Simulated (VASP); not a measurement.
# RuRh (P-6m2) in VASP: single point with PBEsol+D3(BJ)

Aim: the single point of RuRh with PBEsol+D3(BJ).

Everything below comes from runs of VASP 6.6.1. Logs are shortened: lines on timing, memory, paths and dates and some standing lists are left out, and cuts for length are marked.

### 1 The crystal as given

Symmetry: P-6m2, No. 187, hexagonal system. The conventional cell has a = 2.709 Å, b = 2.709 Å, c = 4.298 Å, α = 90.00°, β = 90.00°, γ = 120.00°. Ru (site symmetry -6m2) is surrounded by 6 Rh at 2.66 Å and 6 Ru at 2.71 Å. Around Rh (site symmetry -6m2) lie 6 Ru at 2.66 Å and 6 Rh at 2.71 Å.

The cell comes from a database or a generator and needn't be the stable form of this composition.

### 2 Single point, PBEsol+D3(BJ)

Contents of INCAR:

```
SYSTEM = RuRh
PREC = Accurate
ENCUT = 520
EDIFF = 1E-7
ISMEAR = -1
SIGMA = 0.1
LREAL = .FALSE.
LASPH = .TRUE.
NELM = 100
ALGO = Normal
ISIF = 2
LWAVE = .FALSE.
LCHARG = .FALSE.
GGA = PS
IVDW = 12
NBANDS = 22
```

Contents of KPOINTS:

```
Automatic mesh
0
G
  9 9 5
  0 0 0
```

Contents of POSCAR:

```
RuRh
1.0
    2.7094000000      0.0000000000      0.0000000000
   -1.3547000000      2.3464000000      0.0000000000
    0.0000000000      0.0000000000      4.2984000000
Ru Rh
1 1
Direct
    0.0000000000      0.0000000000      0.5000000000
    0.6666666667      0.3333333333      0.0000000000
```

Potentials or basis: VASP PAW PBE potentials, release 64 (Ru_pv, Rh_pv).

Launch:

```
> cat potpaw_PBE.64/Ru_pv/POTCAR potpaw_PBE.64/Rh_pv/POTCAR > POTCAR
> mpirun -np 1 vasp_std > vasp.out
```

OUTCAR:

```text
SYSTEM = RuRh
   PREC = Accurate
   ENCUT = 520
   EDIFF = 1E-7
   ISMEAR = -1
   LREAL = .FALSE.
   LASPH = .TRUE.
   NELM = 100
   ISIF = 2
   GGA = PS
   IVDW = 12
 IVDW          = 12

 ion  position               nearest neighbor table
   1  0.000  0.000  0.500-   2 2.66   2 2.66   2 2.66   2 2.66   2 2.66   2 2.66
   2  0.667  0.333  0.000-   1 2.66   1 2.66   1 2.66   1 2.66   1 2.66   1 2.66

  LATTYP: Found a hexagonal cell.
 ALAT       =     2.7094000000
 C/A-ratio  =     1.5864767107

  Lattice vectors:

 A1 = (   2.7094000000,   0.0000000000,   0.0000000000)
 A2 = (  -1.3547000000,   2.3464000000,   0.0000000000)
 A3 = (   0.0000000000,   0.0000000000,   4.2984000000)

Analysis of symmetry for initial positions (statically):
=====================================================================
 Subroutine PRICEL returns:
 Original cell was already a primitive cell.

 Routine SETGRP: Setting up the symmetry group for a
 hexagonal supercell.

 Subroutine GETGRP returns: Found 12 space group operations
 (whereof 12 operations were pure point group operations)
 out of a pool of 24 trial point group operations.

The static configuration has the point symmetry D_3h.

Analysis of symmetry for dynamics (positions and initial velocities):
=====================================================================
 Subroutine PRICEL returns:
 Original cell was already a primitive cell.

 Routine SETGRP: Setting up the symmetry group for a
 hexagonal supercell.

 Subroutine GETGRP returns: Found 12 space group operations
 (whereof 12 operations were pure point group operations)
 out of a pool of 24 trial point group operations.

The dynamic configuration has the point symmetry D_3h.

 Subroutine INISYM returns: Found 12 space group operations
 (whereof 12 operations are pure point group operations),
 and found     1 'primitive' translations

----------------------------------------------------------------------------------------

                                     Primitive cell

  volume of cell :      27.3264

  direct lattice vectors                    reciprocal lattice vectors
     2.709400000  0.000000000  0.000000000     0.369085406  0.213092397  0.000000000
    -1.354700000  2.346400000  0.000000000     0.000000000  0.426184794  0.000000000
     0.000000000  0.000000000  4.298400000     0.000000000  0.000000000  0.232644705

  length of vectors
     2.709400000  2.709392007  4.298400000     0.426183537  0.426184794  0.232644705

  position of ions in fractional coordinates (direct lattice)
     0.000000000  0.000000000  0.500000000
[... 77 lines left out ...]
   NELM   =    100;   NELMIN=  2; NELMDL= -5     # of ELM steps
   EDIFF  = 0.1E-06   stopping-criterion for ELM
   LREAL  =      F    real-space projection
   EDIFFG = 0.1E-05   stopping-criterion for IOM
   NSW    =      0    number of steps for IOM
   IBRION =     -1    ionic relax: 0-MD 1-quasi-New 2-CG
   NFREE  =      0    steps in history (QN), initial steepest desc. (CG)
   ISIF   =      2    stress and relaxation
   ISYM   =      2    0-nonsym 1-usesym 2-fastsym
   POTIM  = 0.5000    time-step for ionic-motion
   TEBEG  =    0.0;   TEEND  =   0.0 temperature during run
   PSTRESS=    0.0 pullay stress
   NELECT =      29.0000    total number of electrons
   NUPDOWN=      -1.0000    fix difference up-down
   EMIN   =  10.00;   EMAX   =-10.00  energy-range for DOS
   EFERMI =   0.00;   METHOD = LEGACY
   ISMEAR =    -1;   SIGMA  =   0.10  broadening in eV -4-tet -1-fermi 0-gaus
   EFERMI_NEDOS =   21; number of points for ismear=-14 and -15
   IALGO  =     38    algorithm
   IMIX   =      4    mixing-type and parameters
     AMIX     =   0.40;   BMIX     =  1.00
     AMIX_MAG =   1.60;   BMIX_MAG =  1.00
  volume/ion in A,a.u.               =      13.66        92.20
  Fermi-wavevector in a.u.,A,eV,Ry     =   1.669860  3.155579 37.938944  2.788434
  Thomas-Fermi vector in A             =   2.755459
   LORBIT       =      0    0 simple, 1 ext, 2 COOP (PROOUT), +10 PAW based schemes
   GGA     = PS    functional components
   LHFCALC =     F    Hartree Fock is set to
   AEXX    =    0.0000 exact exchange contribution
   IVDW    =    12    specifies the selected vdW correction
   LEPSILON=     F    determine dielectric tensor
   LRPA    =     F    only Hartree local field effects (RPA)
 non-spin polarized calculation
  energy-cutoff  :      520.00
  volume of cell :       27.33
 maximum number of plane-waves:       750
   NGX = 11   NGY = 11   NGZ = 15

 number of electron      28.9999991 magnetization

 Free energy of the ion-electron system (eV)
  ---------------------------------------------------
  ext. energy  EPLUGINS =         0.00000000
  ---------------------------------------------------
  free energy    TOTEN  =       -18.27404468 eV

  energy without entropy =      -18.18955126  energy(sigma->0) =      -18.23179797

 E-fermi :  12.4304     XC(G=0): -14.2512

 val. band max:       12.4029197214   @ k =   0.3333   0.2222   0.0000
 cond. band min:      12.4306889999   @ k =   0.3333   0.0000   0.4000
 fundamental gap:      0.0277692785
 Fermi energy:        12.4304484420

 k-point     1 :       0.0000    0.0000    0.0000
  band No.  band energies     occupation
      1     -34.6735      2.00000
      2     -34.2152      2.00000
      3     -34.2151      2.00000
      4     -30.6919      2.00000
      5     -30.2862      2.00000
      6     -30.2861      2.00000
[... 589 lines left out ...]
     21      24.8078      0.00000
     22      25.0443      0.00000

 [... further k-points ...]

------------------------ aborting loop because EDIFF is reached ----------------------------------------

 Edisp (eV)   -1.20121

 E8    (eV) :    -0.8134

  FORCE on cell =-STRESS in cart. coord.  units (eV):
  Direction    XX          YY          ZZ          XY          YZ          ZX
  --------------------------------------------------------------------------------------
  -------------------------------------------------------------------------------------
  Total      -2.23640    -2.23638    -1.83622     0.00000     0.00000     0.00000
  in kB    -131.12270  -131.12166  -107.65994     0.00000     0.00000     0.00000
  external pressure =     -123.30 kB  Pullay stress =        0.00 kB

 VOLUME and BASIS-vectors are now :
 -----------------------------------------------------------------------------
  energy-cutoff  :      520.00
  volume of cell :       27.33
      direct lattice vectors                 reciprocal lattice vectors
     2.709400000  0.000000000  0.000000000     0.369085406  0.213092397  0.000000000
    -1.354700000  2.346400000  0.000000000     0.000000000  0.426184794  0.000000000
     0.000000000  0.000000000  4.298400000     0.000000000  0.000000000  0.232644705

 POSITION                                       TOTAL-FORCE (eV/Angst)
 -----------------------------------------------------------------------------------
      0.00000      0.00000      2.14920        -0.000000      0.000000      0.000000
      1.35470      0.78213      0.00000         0.000000      0.000000      0.000000
 -----------------------------------------------------------------------------------
    total drift:                               -0.000000     -0.000012      0.000000

  FREE ENERGIE OF THE ION-ELECTRON SYSTEM (eV)
  ---------------------------------------------------
  free  energy   TOTEN  =       -19.4752533467 eV

  energy  without entropy=      -19.3907599278  energy(sigma->0) =      -19.43300664
```

OSZICAR:

```text
N       E                     dE             d eps       ncg     rms          rms(c)
DAV:   1     0.308962042029E+03    0.30896E+03   -0.17846E+04  1584   0.148E+03
DAV:   2    -0.129745990581E+02   -0.32194E+03   -0.31046E+03  1638   0.457E+02
DAV:   3    -0.196625892809E+02   -0.66880E+01   -0.66519E+01  1884   0.742E+01
DAV:   4    -0.197077088399E+02   -0.45120E-01   -0.45007E-01  1894   0.603E+00
DAV:   5    -0.197082939621E+02   -0.58512E-03   -0.58505E-03  1746   0.684E-01    0.175E+01
DAV:   6    -0.183626242432E+02    0.13457E+01   -0.33605E+00  1764   0.177E+01    0.494E+00
DAV:   7    -0.184392613979E+02   -0.76637E-01   -0.11067E+00  1830   0.761E+00    0.378E+00
DAV:   8    -0.182813570666E+02    0.15790E+00   -0.69691E-01  1794   0.621E+00    0.147E+00
DAV:   9    -0.182742150656E+02    0.71420E-02   -0.11195E-02  1728   0.113E+00    0.196E-01
DAV:  10    -0.182740341064E+02    0.18096E-03   -0.30111E-04  1830   0.144E-01    0.281E-02
DAV:  11    -0.182740440715E+02   -0.99651E-05   -0.11330E-05  1776   0.319E-02    0.912E-03
DAV:  12    -0.182740452915E+02   -0.12200E-05   -0.87497E-07  1808   0.890E-03    0.298E-03
DAV:  13    -0.182740447191E+02    0.57241E-06   -0.11219E-07  1146   0.276E-03    0.401E-04
DAV:  14    -0.182740446822E+02    0.36841E-07   -0.76766E-09   942   0.800E-04
   1 F= -.19475253E+02 E0= -.19433007E+02  d E =-.844934E-01
```

stdout:

```text
POSCAR found type information on POSCAR RuRh
 POSCAR found :  2 types and       2 ions
 scaLAPACK will be used
 -----------------------------------------------------------------------------
|                                                                             |
|                                                                             |
|     You enforced a specific xc type in the INCAR file but a different       |
|     I HOPE YOU KNOW WHAT YOU ARE DOING!                                     |
|                                                                             |
 -----------------------------------------------------------------------------

 LDA part: xc-table for (Slater+PW92), standard interpolation
 POSCAR, INCAR and KPOINTS ok, starting setup
 FFT: planning ... GRIDC
 FFT: planning ... GRID_SOFT
 FFT: planning ... GRID
 WAVECAR not read
 entering main loop
```

Wall time 42 s (1 thread of AMD EPYC 7R13, shared host); peak memory 0.13 GiB.

Results:

```yaml
Free_energy: -19.4753 eV
Pressure: -12.3 GPa
Band_gap_on_the_k_mesh: none (metal or under the smearing width)
Dispersion_energy_per_atom: -0.601 eV
```

Caveat: three body term missing; the PAW data sets were made with another functional, which shifts forces and pressure a little; pairwise dispersion overbinds metals, which lowers pressure and volume.
